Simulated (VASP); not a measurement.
# How precision settings and SCF solver change a VASP run on MnSb

A convergence test on MnSb: the precision settings and SCF solver. The atoms are off their equilibrium sites, so that forces can be compared too. The series runs use LDA. The precision settings tried: PREC = Low; PREC = Medium; PREC = Normal; PREC = Single; PREC = Accurate; LREAL = Auto; ADDGRID = .TRUE.; LASPH = .FALSE.. The SCF solver tried: ALGO = Normal; ALGO = Fast; ALGO = VeryFast; ALGO = All; ALGO = Damped; AMIX = 0.1, BMIX = 0.01; AMIX = 0.8; IMIX = 1, AMIX = 0.2. The atoms of the start are displaced at random from the sites of a P6_3/mmc cell.

Calculated with VASP 6.6.1; LDA, spin-polarised from a ferromagnetic start; plane waves and PAW (Mn_pv, Sb).

### Step 1. Starting point

The structure is triclinic, space group P1 (No. 1). Conventional cell: a = 4.140 Å, b = 4.140 Å, c = 5.790 Å, α = 90.00°, β = 90.00°, γ = 120.00°. Nearest to Mn lie 6 Sb at 2.74 to 2.85 Å and 2 Mn at 2.82 to 2.97 Å. Nearest to Mn lie 6 Sb at 2.71 to 2.84 Å and 2 Mn at 2.82 to 2.97 Å. Sb has 6 Mn at 2.77 to 2.85 Å nearest. Sb has 6 Mn at 2.71 to 2.84 Å nearest. Farther neighbours are not listed.

Structure file:

```xyz
4
Lattice="4.1400 0.0000 0.0000 -2.0700 3.5853 0.0000 0.0000 0.0000 5.7900" Properties=species:S:1:pos:R:3 pbc="T T T"
Mn   -0.0015    0.0026   -0.0380
Mn    0.0305   -0.0192    2.9357
Sb    0.0169    2.4145    1.4878
Sb    2.0554    1.2444    4.3394
```

### Step 2. Precision settings: PREC = Low

PREC sets the FFT grids, and LREAL, ADDGRID and LASPH trade speed for accuracy. LDA, the lowest rung, knows the local density alone.

INCAR reads:

```
SYSTEM = MnSb
PREC = Low
ENCUT = 400
EDIFF = 1E-06
NELM = 100
ISMEAR = -1
SIGMA = 0.05
LREAL = .FALSE.
ALGO = Normal
GGA = CA
NBANDS = 31
ISPIN = 2
MAGMOM = 4 4 0 0
LASPH = .TRUE.
LMAXMIX = 4
LORBIT = 11
LWAVE = .FALSE.
LCHARG = .FALSE.
KPAR = 4
ISIF = 2
```

POSCAR reads:

```
MnSb
1.0
    4.1400000000      0.0000000000      0.0000000000
   -2.0700000000      3.5853451717      0.0000000000
    0.0000000000      0.0000000000      5.7900000000
Mn Sb
2 2
Direct
    0.0000090000      0.0007380000     -0.0065690000
    0.0046860000     -0.0053670000      0.5070220000
    0.3407950000      0.6734470000      0.2569570000
    0.6699990000      0.3470680000      0.7494560000
```

KPOINTS reads:

```
Automatic mesh
0
Gamma
6 6 4
0 0 0
```

The projector-augmented-wave data sets are Mn_pv and Sb (PBE family, release 64).

Launch:

```
mpirun -np 4 vasp_std
```

Log:

```text
[banner, memory and clock lines left out]
running    4 mpi-ranks, on    1 nodes
 distrk:  each k-point on    1 cores,    4 groups
 distr:  one band on    1 cores,    1 groups

 POSCAR found type information on POSCAR MnSb
 POSCAR found :  2 types and       4 ions
|                                                                             |
|               ----> ADVICE to this user running VASP <----                  |
|                                                                             |
|     You enforced a specific xc type in the INCAR file but a different       |
|     [... a line on the potential file left out ...]
|     I HOPE YOU KNOW WHAT YOU ARE DOING!                                     |
|                                                                             |

 LDA part: xc-table for (Slater(with rela. corr.)+CA(PZ))
 , standard interpolation
 POSCAR, INCAR and KPOINTS ok, starting setup
 FFT: planning ... GRIDC
 FFT: planning ... GRID_SOFT
 FFT: planning ... GRID
 WAVECAR not read
 entering main loop
       N       E                     dE             d eps       ncg     rms          rms(c)
DAV:   1     0.275243727478E+03    0.27524E+03   -0.16446E+04 10560   0.972E+02
DAV:   2    -0.170307771270E+02   -0.29227E+03   -0.27904E+03 10132   0.300E+02
DAV:   3    -0.308597745151E+02   -0.13829E+02   -0.13595E+02 11044   0.755E+01
DAV:   4    -0.310783790777E+02   -0.21860E+00   -0.21845E+00 10239   0.966E+00
DAV:   5    -0.310837003976E+02   -0.53213E-02   -0.53212E-02 11171   0.159E+00    0.163E+01
DAV:   6    -0.329216648088E+02   -0.18380E+01   -0.25210E+01 10250   0.487E+01    0.227E+01
DAV:   7    -0.287708044849E+02    0.41509E+01   -0.13086E+01 10362   0.362E+01    0.564E+00
DAV:   8    -0.288725967591E+02   -0.10179E+00   -0.96057E-01 10342   0.715E+00    0.426E+00
DAV:   9    -0.288353362125E+02    0.37261E-01   -0.74438E-01 10976   0.773E+00    0.329E+00
DAV:  10    -0.287860066132E+02    0.49330E-01   -0.19044E-01 10830   0.358E+00    0.101E+00
DAV:  11    -0.287884983919E+02   -0.24918E-02   -0.15358E-02 10686   0.723E-01    0.584E-01
DAV:  12    -0.287878344657E+02    0.66393E-03   -0.11103E-03 10586   0.289E-01    0.302E-01
DAV:  13    -0.287879352814E+02   -0.10082E-03   -0.77987E-04 10848   0.226E-01    0.832E-02
DAV:  14    -0.287879583462E+02   -0.23065E-04   -0.75533E-05 10758   0.701E-02    0.302E-02
DAV:  15    -0.287879582606E+02    0.85574E-07   -0.86828E-06 10185   0.296E-02
   1 F= -.28787958E+02 E0= -.28777376E+02  d E =-.211643E-01  mag=     6.3688
```

Run time: 51 s. Hardware: 4 MPI ranks of AMD EPYC 7R43, shared host; peak memory 0.92 GiB; 3.3 min of CPU time.

Lines that name or quote the potential files are left out of all logs, and their timing lines are given in words.

From OUTCAR (step 2):

```text
ion  position               nearest neighbor table
   1  0.000  0.001  0.993-   4 2.74   4 2.79   4 2.81   3 2.81   2 2.82   3 2.84   3 2.85   2 2.97

  LATTYP: Found a hexagonal cell.
 ALAT       =     4.1400000000
 C/A-ratio  =     1.3985507246

 Subroutine GETGRP returns: Found  1 space group operations
 (whereof  1 operations were pure point group operations)

The static configuration has the point symmetry C_1 .

 Found     76 irreducible k-points:

   k-points           NKPTS =     76   k-points in BZ     NKDIM =     76   number of bands    NBANDS=     31

   dimension x,y,z NGX =    20 NGY =   20 NGZ =   28
   dimension x,y,z NGXF=    24 NGYF=   24 NGZF=   36

   ENCUT  =  400.0 eV  29.40 Ry    5.42 a.u.   6.75  6.75  9.44*2*pi/ulx,y,z

   NELECT =      36.0000    total number of electrons

 k-points in reciprocal lattice and weights: Automatic mesh
   0.00000000  0.00000000  0.00000000       0.007
   0.16666667  0.00000000  0.00000000       0.014
   0.00000000  0.16666667  0.00000000       0.014
  -0.16666667  0.16666667  0.00000000       0.014
   0.33333333  0.00000000  0.00000000       0.014
   0.00000000  0.33333333  0.00000000       0.014
  -0.33333333  0.33333333  0.00000000       0.014
   0.50000000  0.00000000  0.00000000       0.007
   0.00000000  0.50000000  0.00000000       0.007
[...]
0.50000000 -0.16666667  0.50000000       0.014
   0.33333333  0.33333333  0.50000000       0.014

 average (electrostatic) potential at core
       1 -66.7610       2 -66.7567       3 -84.7685       4 -84.7830

 E-fermi :   7.3035

 spin component 1
 k-point     1 :       0.0000    0.0000    0.0000
  band No.  band energies     occupation
    ...
     15       4.9830      1.00000
     16       4.9873      1.00000
     17       5.7382      1.00000
     18       5.7450      1.00000
     19       7.0536      0.99329
     20       7.7806      0.00007
     21       7.9149      0.00000
     22       9.6123      0.00000
     23       9.7064      0.00000
     24       9.8689      0.00000
    ...

 k-point     2 :       0.1667    0.0000    0.0000
  band No.  band energies     occupation
    ...
     17       5.6972      1.00000
     18       5.7402      1.00000
     19       6.2890      1.00000
     20       6.9647      0.99886
     21       7.1582      0.94812
     22       8.4748      0.00000
     23       9.7529      0.00000
     24       9.9959      0.00000
     25      11.5953      0.00000
     26      12.6663      0.00000
    ...

 k-point     3 :       0.0000    0.1667    0.0000
  band No.  band energies     occupation
    ...
     17       5.6950      1.00000
     18       5.7425      1.00000
     19       6.2836      1.00000
     20       6.9654      0.99884
     21       7.1603      0.94605
     22       8.4818      0.00000
     23       9.7600      0.00000
     24       9.9989      0.00000
     25      11.5753      0.00000
     26      12.6854      0.00000
    ...

 k-point     4 :      -0.1667    0.1667    0.0000
  band No.  band energies     occupation
    ...
     17       5.7011      1.00000
     18       5.7374      1.00000
     19       6.3527      1.00000
     20       6.9755      0.99859
     21       7.0911      0.98592
     22       8.4334      0.00000
     23       9.7201      0.00000
     24      10.0443      0.00000
     25      11.6065      0.00000
     26      12.6024      0.00000
    ...

 k-point     5 :       0.3333    0.0000    0.0000
  band No.  band energies     occupation
    ...
     18       5.6362      1.00000
     19       5.7375      1.00000
     20       6.0352      1.00000
     21       6.5328      1.00000
     22       7.2103      0.86564
     23       8.7511      0.00000
     24      10.3037      0.00000
     25      11.1156      0.00000
     26      12.2419      0.00000
     27      12.2920      0.00000
    ...

 k-point     6 :       0.0000    0.3333    0.0000
  band No.  band energies     occupation
    ...
     18       5.6348      1.00000
     19       5.7394      1.00000
     20       6.0298      1.00000
     21       6.5300      1.00000
     22       7.2156      0.85303
     23       8.7587      0.00000
     24      10.3139      0.00000
     25      11.1110      0.00000
     26      12.2363      0.00000
     27      12.2931      0.00000
    ...

  Total       -5.7888622     -5.5188448     -6.3548437      0.0916101     -0.0027378     -0.0088040
  in kB     -107.9180064   -102.8842476   -118.4692342      1.7078278     -0.0510392     -0.1641267
  external PRESSURE =    -109.7571627 kB  Pullay stress =       0.0000000 kB

  energy-cutoff  :      400.00
  volume of cell :       85.94
      direct lattice vectors                 reciprocal lattice vectors
     4.140000000  0.000000000  0.000000000     0.241545894  0.139456587  0.000000000
    -2.070000000  3.585345172  0.000000000     0.000000000  0.278913174  0.000000000
     0.000000000  0.000000000  5.790000000     0.000000000  0.000000000  0.172711572

 POSITION                                       TOTAL-FORCE (eV/Angst)
 -----------------------------------------------------------------------------------
     -0.00149      0.00265      5.75197         0.023936      0.141650      0.197495
     -2.03949      3.56610      2.93566        -0.163719      0.287978     -0.113406
      0.01686      2.41454      1.48778        -0.006074     -0.121659     -0.137991
      2.05537      1.24436      4.33935         0.145857     -0.307969      0.053902
 -----------------------------------------------------------------------------------
    total drift:                               -0.046038      0.023299     -0.017090

  FREE ENERGIE OF THE ION-ELECTRON SYSTEM (eV)
  ---------------------------------------------------
  free  energy   TOTEN  =       -28.7879582606 eV

  energy  without entropy=      -28.7667939412  energy(sigma->0) =      -28.77737610

 total charge
# of ion       s       p       d       tot
------------------------------------------
    1        0.276   6.205   5.073  11.554
    2        0.281   6.214   5.084  11.579
    3        1.157   1.248   0.038   2.443
    4        1.152   1.265   0.043   2.460
--------------------------------------------------
tot          2.866  14.932  10.239  28.037

 magnetization (x)
# of ion       s       p       d       tot
------------------------------------------
    1        0.030   0.019   3.171   3.219
    2        0.029   0.020   3.096   3.144
    3        0.010  -0.115   0.005  -0.099
    4        0.009  -0.116   0.006  -0.101
--------------------------------------------------
tot          0.078  -0.192   6.278   6.164

[... 6 further parts left out ...]
```

The magnetic state follows from one typed start and may not be the lowest. The k-mesh is coarse for a metal. The PAW data sets were made with PBE, though LDA sets exist; this is a small mismatch.

This step gave:

- SCF cycles: 15
- electrons: 36
- bands: 31
- irreducible k-points: 76
- symmetry operations: 1
- free energy (TOTEN): -28.79 eV
- energy at zero smearing: -28.78 eV
- Fermi energy: 7.303 eV
- pressure: -10.98 GPa
- moment of the cell, from the last line of the log: 6.369 μB
- metallic: yes

Spin moment in the PAW sphere by atom:

```tsv
atom	spin moment in the PAW sphere (μB)
Mn1	3.22
Mn2	3.14
Sb3	-0.10
Sb4	-0.10
```

The series starts at -7.1943 eV an atom and -10.98 GPa, after 15 cycles in 51 s.

### Step 3. Precision settings: PREC = Medium

Edit INCAR of step 2 so:

```diff
@@ -1,3 +1,3 @@
 SYSTEM = MnSb
-PREC = Low
+PREC = Medium
 ENCUT = 400
```

POSCAR is that of step 2.

KPOINTS is that of step 2.

Launch:

```
mpirun -np 4 vasp_std
```

Log:

```text
[banner, memory and clock lines left out]
running    4 mpi-ranks, on    1 nodes
[...]
[... a notice as in an earlier step ...]

 LDA part: xc-table for (Slater(with rela. corr.)+CA(PZ))
 , standard interpolation
 POSCAR, INCAR and KPOINTS ok, starting setup
[...]
entering main loop
       N       E                     dE             d eps       ncg     rms          rms(c)
DAV:   1     0.275246027754E+03    0.27525E+03   -0.16446E+04 10560   0.972E+02
DAV:   2    -0.170288086289E+02   -0.29227E+03   -0.27904E+03 10132   0.300E+02
DAV:   3    -0.308578365672E+02   -0.13829E+02   -0.13595E+02 11044   0.755E+01
DAV:   4    -0.310764417444E+02   -0.21861E+00   -0.21845E+00 10239   0.966E+00
[...]
DAV:  13    -0.287852561066E+02   -0.10073E-03   -0.78213E-04 10848   0.227E-01    0.834E-02
DAV:  14    -0.287852792343E+02   -0.23128E-04   -0.76002E-05 10764   0.704E-02    0.302E-02
DAV:  15    -0.287852791519E+02    0.82445E-07   -0.87154E-06 10256   0.296E-02
   1 F= -.28785279E+02 E0= -.28774695E+02  d E =-.211685E-01  mag=     6.3687
```

Elapsed: 46 s, on 4 MPI ranks; peak memory 0.96 GiB.

Parts of OUTCAR (step 3):

```text
  Total       -5.7962151     -5.5240870     -6.3393147      0.0941291     -0.0062524     -0.0041961
  in kB     -108.0550817   -102.9819745   -118.1797358      1.7547887     -0.1165598     -0.0782250
  external PRESSURE =    -109.7389307 kB  Pullay stress =       0.0000000 kB

 POSITION                                       TOTAL-FORCE (eV/Angst)
 -----------------------------------------------------------------------------------
     -0.00149      0.00265      5.75197         0.010831      0.151533      0.260517
     -2.03949      3.56610      2.93566        -0.130479      0.265411     -0.172710
      0.01686      2.41454      1.48778        -0.015727     -0.115591     -0.140232
      2.05537      1.24436      4.33935         0.135375     -0.301353      0.052426
 -----------------------------------------------------------------------------------
    total drift:                               -0.004927      0.002858     -0.010751

  FREE ENERGIE OF THE ION-ELECTRON SYSTEM (eV)
  ---------------------------------------------------
  free  energy   TOTEN  =       -28.7852791519 eV

  energy  without entropy=      -28.7641106663  energy(sigma->0) =      -28.77469491

[... 3 parts as in an earlier step ...]

[... 1 further part left out ...]
[key lines of the parts left out:]
E-fermi :   7.3034
```

Against the first of the series the energy moves by +0.67 meV an atom while the pressure stays within 0.01 GPa, after 15 cycles in 46 s.

### Step 4. Precision settings: PREC = Normal

Edit INCAR of step 3 so:

```diff
@@ -1,3 +1,3 @@
 SYSTEM = MnSb
-PREC = Medium
+PREC = Normal
 ENCUT = 400
```

POSCAR is that of step 3.

KPOINTS is that of step 3.

Launch:

```
mpirun -np 4 vasp_std
```

Log:

```text
[... set-up lines as in an earlier step ...]
 entering main loop
       N       E                     dE             d eps       ncg     rms          rms(c)
DAV:   1     0.275247098737E+03    0.27525E+03   -0.16446E+04 10560   0.972E+02
DAV:   2    -0.170278737246E+02   -0.29227E+03   -0.27904E+03 10132   0.300E+02
DAV:   3    -0.308569241253E+02   -0.13829E+02   -0.13595E+02 11044   0.755E+01
DAV:   4    -0.310755300035E+02   -0.21861E+00   -0.21845E+00 10239   0.966E+00
[...]
DAV:  13    -0.287841933859E+02   -0.10067E-03   -0.78309E-04 10848   0.227E-01    0.835E-02
DAV:  14    -0.287842165374E+02   -0.23152E-04   -0.76207E-05 10771   0.705E-02    0.302E-02
DAV:  15    -0.287842164571E+02    0.80262E-07   -0.87310E-06 10296   0.296E-02
   1 F= -.28784216E+02 E0= -.28773631E+02  d E =-.211699E-01  mag=     6.3687
```

It took 47 s on 4 MPI ranks; peak memory 0.96 GiB; 3 min of CPU time.

From OUTCAR (step 4):

```text
  Total       -5.8079660     -5.5378917     -6.3429179      0.0917734     -0.0092416      0.0004685
  in kB     -108.2741477   -103.2393258   -118.2469081      1.7108728     -0.1722858      0.0087338
  external PRESSURE =    -109.9201272 kB  Pullay stress =       0.0000000 kB

 POSITION                                       TOTAL-FORCE (eV/Angst)
 -----------------------------------------------------------------------------------
     -0.00149      0.00265      5.75197         0.007518      0.154347      0.284673
     -2.03949      3.56610      2.93566        -0.121651      0.259994     -0.191285
      0.01686      2.41454      1.48778        -0.018340     -0.114187     -0.142792
      2.05537      1.24436      4.33935         0.132473     -0.300154      0.049403
 -----------------------------------------------------------------------------------
    total drift:                                0.005242     -0.002688      0.000937

  FREE ENERGIE OF THE ION-ELECTRON SYSTEM (eV)
  ---------------------------------------------------
  free  energy   TOTEN  =       -28.7842164571 eV

  energy  without entropy=      -28.7630465255  energy(sigma->0) =      -28.77363149

[... 3 parts as in an earlier step ...]

[... 1 further part left out ...]
[key lines of the parts left out:]
E-fermi :   7.3034
```

Against the first of the series the energy moves by +0.94 meV an atom and the pressure by -0.02 GPa, after 15 cycles in 47 s.

### Step 5. Precision settings: PREC = Single

Edit INCAR of step 4 so:

```diff
@@ -1,3 +1,3 @@
 SYSTEM = MnSb
-PREC = Normal
+PREC = Single
 ENCUT = 400
```

POSCAR is that of step 4.

KPOINTS is that of step 4.

Launch:

```
mpirun -np 4 vasp_std
```

Log:

```text
[... set-up lines as in an earlier step ...]
 entering main loop
       N       E                     dE             d eps       ncg     rms          rms(c)
DAV:   1     0.275245421247E+03    0.27525E+03   -0.16446E+04 10560   0.972E+02
DAV:   2    -0.170290235008E+02   -0.29227E+03   -0.27904E+03 10132   0.300E+02
DAV:   3    -0.308580901109E+02   -0.13829E+02   -0.13595E+02 11044   0.755E+01
DAV:   4    -0.310766603193E+02   -0.21857E+00   -0.21842E+00 10239   0.966E+00
[...]
DAV:  13    -0.287856151484E+02   -0.10081E-03   -0.78116E-04 10848   0.226E-01    0.833E-02
DAV:  14    -0.287856382458E+02   -0.23097E-04   -0.75759E-05 10765   0.702E-02    0.302E-02
DAV:  15    -0.287856381600E+02    0.85827E-07   -0.86990E-06 10201   0.296E-02
   1 F= -.28785638E+02 E0= -.28775054E+02  d E =-.211688E-01  mag=     6.3687
```

Wall time 91 s (4 MPI ranks); peak memory 0.96 GiB; 6 min of CPU time.

OUTCAR, selected parts (step 5):

```text
  Total       -5.7854686     -5.5125140     -6.3525261      0.0945986     -0.0128833      0.0058496
  in kB     -107.8547423   -102.7662262   -118.4260269      1.7635401     -0.2401754      0.1090497
  external PRESSURE =    -109.6823318 kB  Pullay stress =       0.0000000 kB

 POSITION                                       TOTAL-FORCE (eV/Angst)
 -----------------------------------------------------------------------------------
     -0.00149      0.00265      5.75197         0.014666      0.148990      0.264868
     -2.03949      3.56610      2.93566        -0.140075      0.271920     -0.174313
      0.01686      2.41454      1.48778        -0.012730     -0.117274     -0.141366
      2.05537      1.24436      4.33935         0.138139     -0.303636      0.050812
 -----------------------------------------------------------------------------------
    total drift:                               -0.018046      0.009190     -0.004754

  FREE ENERGIE OF THE ION-ELECTRON SYSTEM (eV)
  ---------------------------------------------------
  free  energy   TOTEN  =       -28.7856381600 eV

  energy  without entropy=      -28.7644694026  energy(sigma->0) =      -28.77505378

[... 3 parts as in an earlier step ...]

[... 1 further part left out ...]
[key lines of the parts left out:]
E-fermi :   7.3034
```

Against the first of the series the energy moves by +0.58 meV an atom and the pressure by +0.01 GPa, after 15 cycles in 91 s.

(Part 1 of 4 ends here.)

[Lines on the potential files, build, host, timing and source positions are cut from VASP's logs without a mark.]

[Logs are printed without paths, hosts, clocks, repeated set-up lines and the standing remarks that a program may print on its own settings, such as how far it seeks lower states.]

[Hosts, paths, dates, database ids (printed as entryN), source tags and the programs' standing remarks are cut or masked in the printed files.]

[A measured line is paired with the nearest computed mode of its activity, which favours agreement.]

[In band tables of VASP the shares of atoms and orbitals are scaled to a sum of 1 inside the atoms' spheres.]
